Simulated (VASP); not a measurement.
# RbIO3 (R3m) in VASP: further runs, part 2 of 2

VASP 6.6.1. The steps go on from the part before.

### Step 4. Single point, LDA (strain +0.015 along x and y, +0.030 along z, atoms carried along)

Contents of INCAR:

```
SYSTEM = RbIO3
ALGO = Normal
EDIFF = 1E-6
ENCUT = 520
GGA = CA
ISIF = 2
ISMEAR = 0
LASPH = .TRUE.
LCHARG = .FALSE.
LREAL = .FALSE.
LWAVE = .FALSE.
NBANDS = 25
NELM = 100
PREC = Accurate
SIGMA = 0.05
```

Contents of KPOINTS:

```
k-points
0
G
  6 6 6
  0 0 0
```

Contents of POSCAR:

```
RbIO3
1.0
    3.2355448605      1.8680426962      2.7007740422
   -3.2355448605      1.8680426962      2.7007740422
    0.0000000000     -3.7360853924      2.7007740422
Rb I O
1 1 3
Direct
    0.5156429500      0.5156429500      0.5156429500
    0.0010502000      0.0010502000      0.0010502000
    0.0365325900      0.6019416700      0.0365325900
    0.0365325900      0.0365325900      0.6019416700
    0.6019416700      0.0365325900      0.0365325900
```

Potentials or basis: VASP PAW LDA potentials, release 64 (Rb_sv, I, O).

On the command line:

```bash
$ cat potpaw_LDA.64/Rb_sv/POTCAR potpaw_LDA.64/I/POTCAR potpaw_LDA.64/O/POTCAR > POTCAR
$ mpirun -np 1 vasp_std > vasp.out
```

OUTCAR:

```text
SYSTEM = RbIO3
   EDIFF = 1E-6
   ENCUT = 520
   GGA = CA
   ISIF = 2
   ISMEAR = 0
   LASPH = .TRUE.
   LREAL = .FALSE.
   NELM = 100
   PREC = Accurate

 ion  position               nearest neighbor table
   1  0.516  0.516  0.516-   3 3.16   5 3.16   4 3.16   4 3.26   4 3.26   5 3.26   3 3.26   5 3.26
                             3 3.26   5 3.45   3 3.45   4 3.45   2 3.93   2 3.93   2 3.93   2 3.93
   2  0.001  0.001  0.001-   3 1.85   5 1.85   4 1.85   1 3.93   1 3.93   1 3.93   1 3.93   1 4.01
                             1 4.01   1 4.01   1 4.17
   3  0.037  0.602  0.037-   2 1.85   1 3.16   1 3.26   1 3.26   1 3.45
   4  0.037  0.037  0.602-   2 1.85   1 3.16   1 3.26   1 3.26   1 3.45
   5  0.602  0.037  0.037-   2 1.85   1 3.16   1 3.26   1 3.26   1 3.45

  LATTYP: Found a trigonal (rhomboedric) cell.
 ALAT       =     4.6100449549
 COS(alpha) =     0.0148224060

  Lattice vectors:

 A1 = (   3.2355448605,   1.8680426962,   2.7007740422)
 A2 = (  -3.2355448605,   1.8680426962,   2.7007740422)
 A3 = (   0.0000000000,  -3.7360853924,   2.7007740422)

Analysis of symmetry for initial positions (statically):
=====================================================================
 Subroutine PRICEL returns:
 Original cell was already a primitive cell.

 Routine SETGRP: Setting up the symmetry group for a
 trigonal (rhombohedral) supercell.

 Subroutine GETGRP returns: Found  6 space group operations
 (whereof  6 operations were pure point group operations)
 out of a pool of 12 trial point group operations.

The static configuration has the point symmetry C_3v.

Analysis of symmetry for dynamics (positions and initial velocities):
=====================================================================
 Subroutine PRICEL returns:
 Original cell was already a primitive cell.

 Routine SETGRP: Setting up the symmetry group for a
 trigonal (rhombohedral) supercell.

 Subroutine GETGRP returns: Found  6 space group operations
 (whereof  6 operations were pure point group operations)
 out of a pool of 12 trial point group operations.

The dynamic configuration has the point symmetry C_3v.

 Subroutine INISYM returns: Found  6 space group operations
 (whereof  6 operations are pure point group operations),
 and found     1 'primitive' translations

----------------------------------------------------------------------------------------

                                     Primitive cell

  volume of cell :      97.9431

  direct lattice vectors                    reciprocal lattice vectors
     3.235544861  1.868042696  2.700774042     0.154533478  0.089219945  0.123421407
    -3.235544861  1.868042696  2.700774042    -0.154533478  0.089219945  0.123421407
     0.000000000 -3.736085392  2.700774042     0.000000000 -0.178439890  0.123421407

  length of vectors
     4.610044955  4.610044955  4.610044955     0.216964601  0.216964601  0.216964601

  position of ions in fractional coordinates (direct lattice)
     0.515642950  0.515642950  0.515642950
     0.001050200  0.001050200  0.001050200
     0.036532590  0.601941670  0.036532590
     0.036532590  0.036532590  0.601941670
     0.601941670  0.036532590  0.036532590

  ion indices of the primitive-cell ions
   primitive index   ion index
                 1           1
                 2           2
                 3           3
                 4           4
                 5           5
[... 24 lines left out ...]

 Found     32 irreducible k-points:

 Following reciprocal coordinates:
            Coordinates               Weight
  0.000000  0.000000  0.000000      1.000000
  0.166667  0.000000 -0.000000      6.000000
  0.333333  0.000000 -0.000000      6.000000
  0.500000  0.000000 -0.000000      3.000000
  0.166667  0.166667  0.000000      6.000000
  0.333333  0.166667 -0.000000     12.000000
[... 16 lines left out ...]
  0.500000  0.500000  0.166667      6.000000
 -0.333333  0.500000  0.166667     12.000000
 [... further k-points ...]
   k-points           NKPTS =     32   k-points in BZ     NKDIM =     32   number of bands    NBANDS=     25
   number of dos      NEDOS =    301   number of ions     NIONS =      5
   total plane-waves  NPLWV =  46656
   dimension x,y,z NGX =    36 NGY =   36 NGZ =   36
   dimension x,y,z NGXF=    72 NGYF=   72 NGZF=   72
   ions per type =               1   1   3
   NGX,Y,Z   is equivalent  to a cutoff of  12.98, 12.98, 12.98 a.u.
   NGXF,Y,Z  is equivalent  to a cutoff of  25.96, 25.96, 25.96 a.u.
 SYSTEM =  RbIO3
   PREC   = accura    normal or accurate (medium, high low for compatibility)
   ISTART =      0    job   : 0-new  1-cont  2-samecut
   ICHARG =      2    charge: 1-file 2-atom 10-const
   ISPIN  =      1    spin polarized calculation?
   LNONCOLLINEAR =      F non collinear calculations
   LSORBIT =      F    spin-orbit coupling
   LASPH  =      T    aspherical Exc in radial PAW
   ENCUT  =  520.0 eV  38.22 Ry    6.18 a.u.   8.57  8.57  8.57*2*pi/ulx,y,z
   NELM   =    100;   NELMIN=  2; NELMDL= -5     # of ELM steps
   EDIFF  = 0.1E-05   stopping-criterion for ELM
   LREAL  =      F    real-space projection
   EDIFFG = 0.1E-04   stopping-criterion for IOM
   NSW    =      0    number of steps for IOM
   IBRION =     -1    ionic relax: 0-MD 1-quasi-New 2-CG
   NFREE  =      0    steps in history (QN), initial steepest desc. (CG)
   ISIF   =      2    stress and relaxation
   ISYM   =      2    0-nonsym 1-usesym 2-fastsym
   POTIM  = 0.5000    time-step for ionic-motion
   TEBEG  =    0.0;   TEEND  =   0.0 temperature during run
   PSTRESS=    0.0 pullay stress
   NELECT =      34.0000    total number of electrons
   NUPDOWN=      -1.0000    fix difference up-down
   EMIN   =  10.00;   EMAX   =-10.00  energy-range for DOS
   EFERMI =   0.00;   METHOD = LEGACY
   ISMEAR =     0;   SIGMA  =   0.05  broadening in eV -4-tet -1-fermi 0-gaus
   EFERMI_NEDOS =   21; number of points for ismear=-14 and -15
   IALGO  =     38    algorithm
   IMIX   =      4    mixing-type and parameters
     AMIX     =   0.40;   BMIX     =  1.00
     AMIX_MAG =   1.60;   BMIX_MAG =  1.00
  volume/ion in A,a.u.               =      19.59       132.19
  Fermi-wavevector in a.u.,A,eV,Ry     =   1.150562  2.174246 18.011285  1.323792
  Thomas-Fermi vector in A             =   2.287225
   LORBIT       =      0    0 simple, 1 ext, 2 COOP (PROOUT), +10 PAW based schemes
   GGA     = CA    functional components
   LHFCALC =     F    Hartree Fock is set to
   AEXX    =    0.0000 exact exchange contribution
   IVDW    =     0    specifies the selected vdW correction
   LEPSILON=     F    determine dielectric tensor
   LRPA    =     F    only Hartree local field effects (RPA)
 non-spin polarized calculation
 Gauss-broadening in eV      SIGMA  =   0.05
  energy-cutoff  :      520.00
  volume of cell :       97.94
 maximum number of plane-waves:      2650
 NGX is ok and might be reduce to    36
   NGX = 17   NGY = 17   NGZ = 17

 number of electron      33.9999982 magnetization

 Free energy of the ion-electron system (eV)
  ---------------------------------------------------
  ext. energy  EPLUGINS =         0.00000000
  ---------------------------------------------------
  free energy    TOTEN  =       -25.07987038 eV

  energy without entropy =      -25.07987038  energy(sigma->0) =      -25.07987038

 E-fermi :   1.0492     XC(G=0):  -9.3716

 val. band max:        0.7853361021   @ k =   0.5000   0.5000   0.5000
 cond. band min:       3.4438342004   @ k =   0.5000   0.5000   0.5000
 fundamental gap:      2.6584980983
 Fermi energy:         1.0491566207

 k-point     1 :       0.0000    0.0000    0.0000
  band No.  band energies     occupation
      1     -23.3416      2.00000
      2     -18.6233      2.00000
      3     -15.6023      2.00000
      4     -15.6023      2.00000
      5      -8.5032      2.00000
      6      -7.5301      2.00000
[... 661 lines left out ...]
     24      10.2696      0.00000
     25      10.4797      0.00000

 [... further k-points ...]
[... 5 lines left out ...]
  --------------------------------------------------------------------------------------
  -------------------------------------------------------------------------------------
  Total       -4.1040662     -4.1040662     -3.7497894      0.0000000      0.0000000      0.0000000
  in kB      -67.1353430    -67.1353430    -61.3399941      0.0000000      0.0000000      0.0000000
  external PRESSURE =     -65.2035601 kB  Pullay stress =       0.0000000 kB

 VOLUME and BASIS-vectors are now :
 -----------------------------------------------------------------------------
  energy-cutoff  :      520.00
  volume of cell :       97.94
      direct lattice vectors                 reciprocal lattice vectors
     3.235544861  1.868042696  2.700774042     0.154533478  0.089219945  0.123421407
    -3.235544861  1.868042696  2.700774042    -0.154533478  0.089219945  0.123421407
     0.000000000 -3.736085392  2.700774042     0.000000000 -0.178439890  0.123421407

 POSITION                                       TOTAL-FORCE (eV/Angst)
 -----------------------------------------------------------------------------------
      0.00000      0.00000      4.17791         0.000000     -0.000000     -0.060468
      0.00000      0.00000      0.00851         0.000000     -0.000000     -1.260622
     -1.82941      1.05621      1.82304        -0.518525      0.299371      0.440363
      0.00000     -2.11242      1.82304         0.000000     -0.598741      0.440363
      1.82941      1.05621      1.82304         0.518525      0.299371      0.440363
 -----------------------------------------------------------------------------------
    total drift:                               -0.000000      0.000000      0.000713

  FREE ENERGIE OF THE ION-ELECTRON SYSTEM (eV)
  ---------------------------------------------------
  free  energy   TOTEN  =       -25.0798703848 eV

  energy  without entropy=      -25.0798703848  energy(sigma->0) =      -25.07987038
```

It took 41 s on 1 thread of AMD EPYC 9R45 (Zen 5), shared host; peak memory 0.19 GiB.

What came out:

```
Free energy            : -25.0799 eV
Pressure               : -6.5 GPa
Largest force          : 1.261 eV/Å
Band gap on the k mesh : 2.66 eV, direct
```

Forces in eV/Å, atoms in the order of the input:
```
Rb   0.000  0.000 -0.060
I    0.000  0.000 -1.261
O   -0.519  0.299  0.440
O    0.000 -0.599  0.440
O    0.519  0.299  0.440
```

Stress tensor (GPa, compression positive):
```
-6.71  0.00  0.00
 0.00 -6.71  0.00
 0.00  0.00 -6.13
```

Levels at points of the mesh, in eV from the valence-band top:
```csv
k point,band 15,band 16,band 17,band 18,band 19,band 20
"(0.00, 0.00, 0.00)",-0.93,-0.93,-0.75,5.24,6.43,6.43
"(0.50, 0.00, 0.00)",-1.02,-0.85,-0.79,4.00,6.03,6.38
"(0.50, 0.50, 0.00)",-1.01,-0.42,-0.41,3.25,3.86,5.93
"(0.50, 0.50, 0.50)",-0.67,-0.29,0.00,2.66,2.66,3.97
```

Caveat: spin-orbit coupling is left out, which moves the levels of the heavy elements; forces of over 1 eV/Å show positions far from the minimum, so gaps and moduli don't describe the material at rest. A k mesh can miss the band edges.

### Step 5. Single point, LDA (strain +0.030 along x and y, -0.015 along z, atoms carried along)

Contents of INCAR:

```
SYSTEM = RbIO3
PREC = Accurate
ENCUT = 520
EDIFF = 1E-6
ISMEAR = 0
SIGMA = 0.05
LREAL = .FALSE.
LASPH = .TRUE.
NELM = 100
ALGO = Fast
ISIF = 2
LWAVE = .FALSE.
LCHARG = .FALSE.
NBANDS = 25
```

Contents of KPOINTS:

```
Automatic mesh
0
G
  6 6 6
  0 0 0
```

Edit POSCAR of step 4 so:

```diff
@@ -2,5 +2,5 @@
 1.0
-    3.2355448605      1.8680426962      2.7007740422
-   -3.2355448605      1.8680426962      2.7007740422
-    0.0000000000     -3.7360853924      2.7007740422
+    3.2833607944      1.8956492385      2.5827790598
+   -3.2833607944      1.8956492385      2.5827790598
+    0.0000000000     -3.7912984770      2.5827790598
 Rb I O
```

On the command line:

```bash
$ cat potpaw_LDA.64/Rb_sv/POTCAR potpaw_LDA.64/I/POTCAR potpaw_LDA.64/O/POTCAR > POTCAR
$ mpirun -np 1 vasp_std > vasp.out
```

Wall time 52 s (1 thread of AMD EPYC 9R45 (Zen 5), shared host); peak memory 0.19 GiB.

It converged, with:

```yaml
Free_energy: -25.0881 eV
Pressure: -6.5 GPa
Largest_force: 0.830 eV/Å
Band_gap_on_the_k_mesh: 2.71 eV, direct
```

Forces on the atoms (eV/Å):
```
Rb   0.000  0.000 -0.049
I    0.000  0.000 -0.748
O   -0.681  0.393  0.266
O    0.000 -0.787  0.266
O    0.681  0.393  0.266
```

Stress tensor (GPa, compression positive):
```
-7.71  0.00  0.00
 0.00 -7.71  0.00
 0.00  0.00 -3.99
```

Levels at points of the mesh, in eV from the valence-band top:
```
           k point  band 14  band 15  band 16  band 17  band 18  band 19  band 20  band 21
(0.00, 0.00, 0.00)    -1.12    -1.12    -0.96    -0.93     5.09     6.58     6.58     6.85
(0.50, 0.00, 0.00)    -1.21    -1.19    -0.90    -0.83     3.99     6.01     6.18     7.32
(0.50, 0.50, 0.00)    -1.17    -1.11    -0.49    -0.42     3.31     3.73     5.76     8.10
(0.50, 0.50, 0.50)    -0.79    -0.79    -0.35     0.00     2.71     2.71     3.66     8.68
```

Caveat: spin-orbit coupling is left out, which moves the levels of the heavy elements. A k mesh can miss the band edges.

### Step 6. Overview

| cell | gap on the mesh (eV) | pressure (GPa) | largest force (eV/Å) |
| --- | --- | --- | --- |
| strain +0.030 along x and y, +0.030 along z, atoms carried along | 2.63 | -8.4 | 1.90 |
| strain -0.015 along x and y, +0.030 along z, atoms carried along | 2.70 | -1.6 | 0.51 |
| strain +0.015 along x and y, +0.030 along z, atoms carried along | 2.66 | -6.5 | 1.26 |
| strain +0.030 along x and y, -0.015 along z, atoms carried along | 2.71 | -6.5 | 0.83 |

Alike in all rows: task single point; level LDA; potentials or basis VASP PAW LDA potentials, release 64 (Rb_sv, I, O); no spin polarisation; k mesh 6 × 6 × 6; cutoff (eV) 520; smearing gaussian 0.05 eV.

Caveats: spin-orbit coupling is left out, which moves the levels of the heavy elements; forces of over 1 eV/Å show positions far from the minimum, so gaps and moduli don't describe the material at rest (some runs).

Total energies depend on the potentials used, so only differences within one code and one set of settings carry meaning.
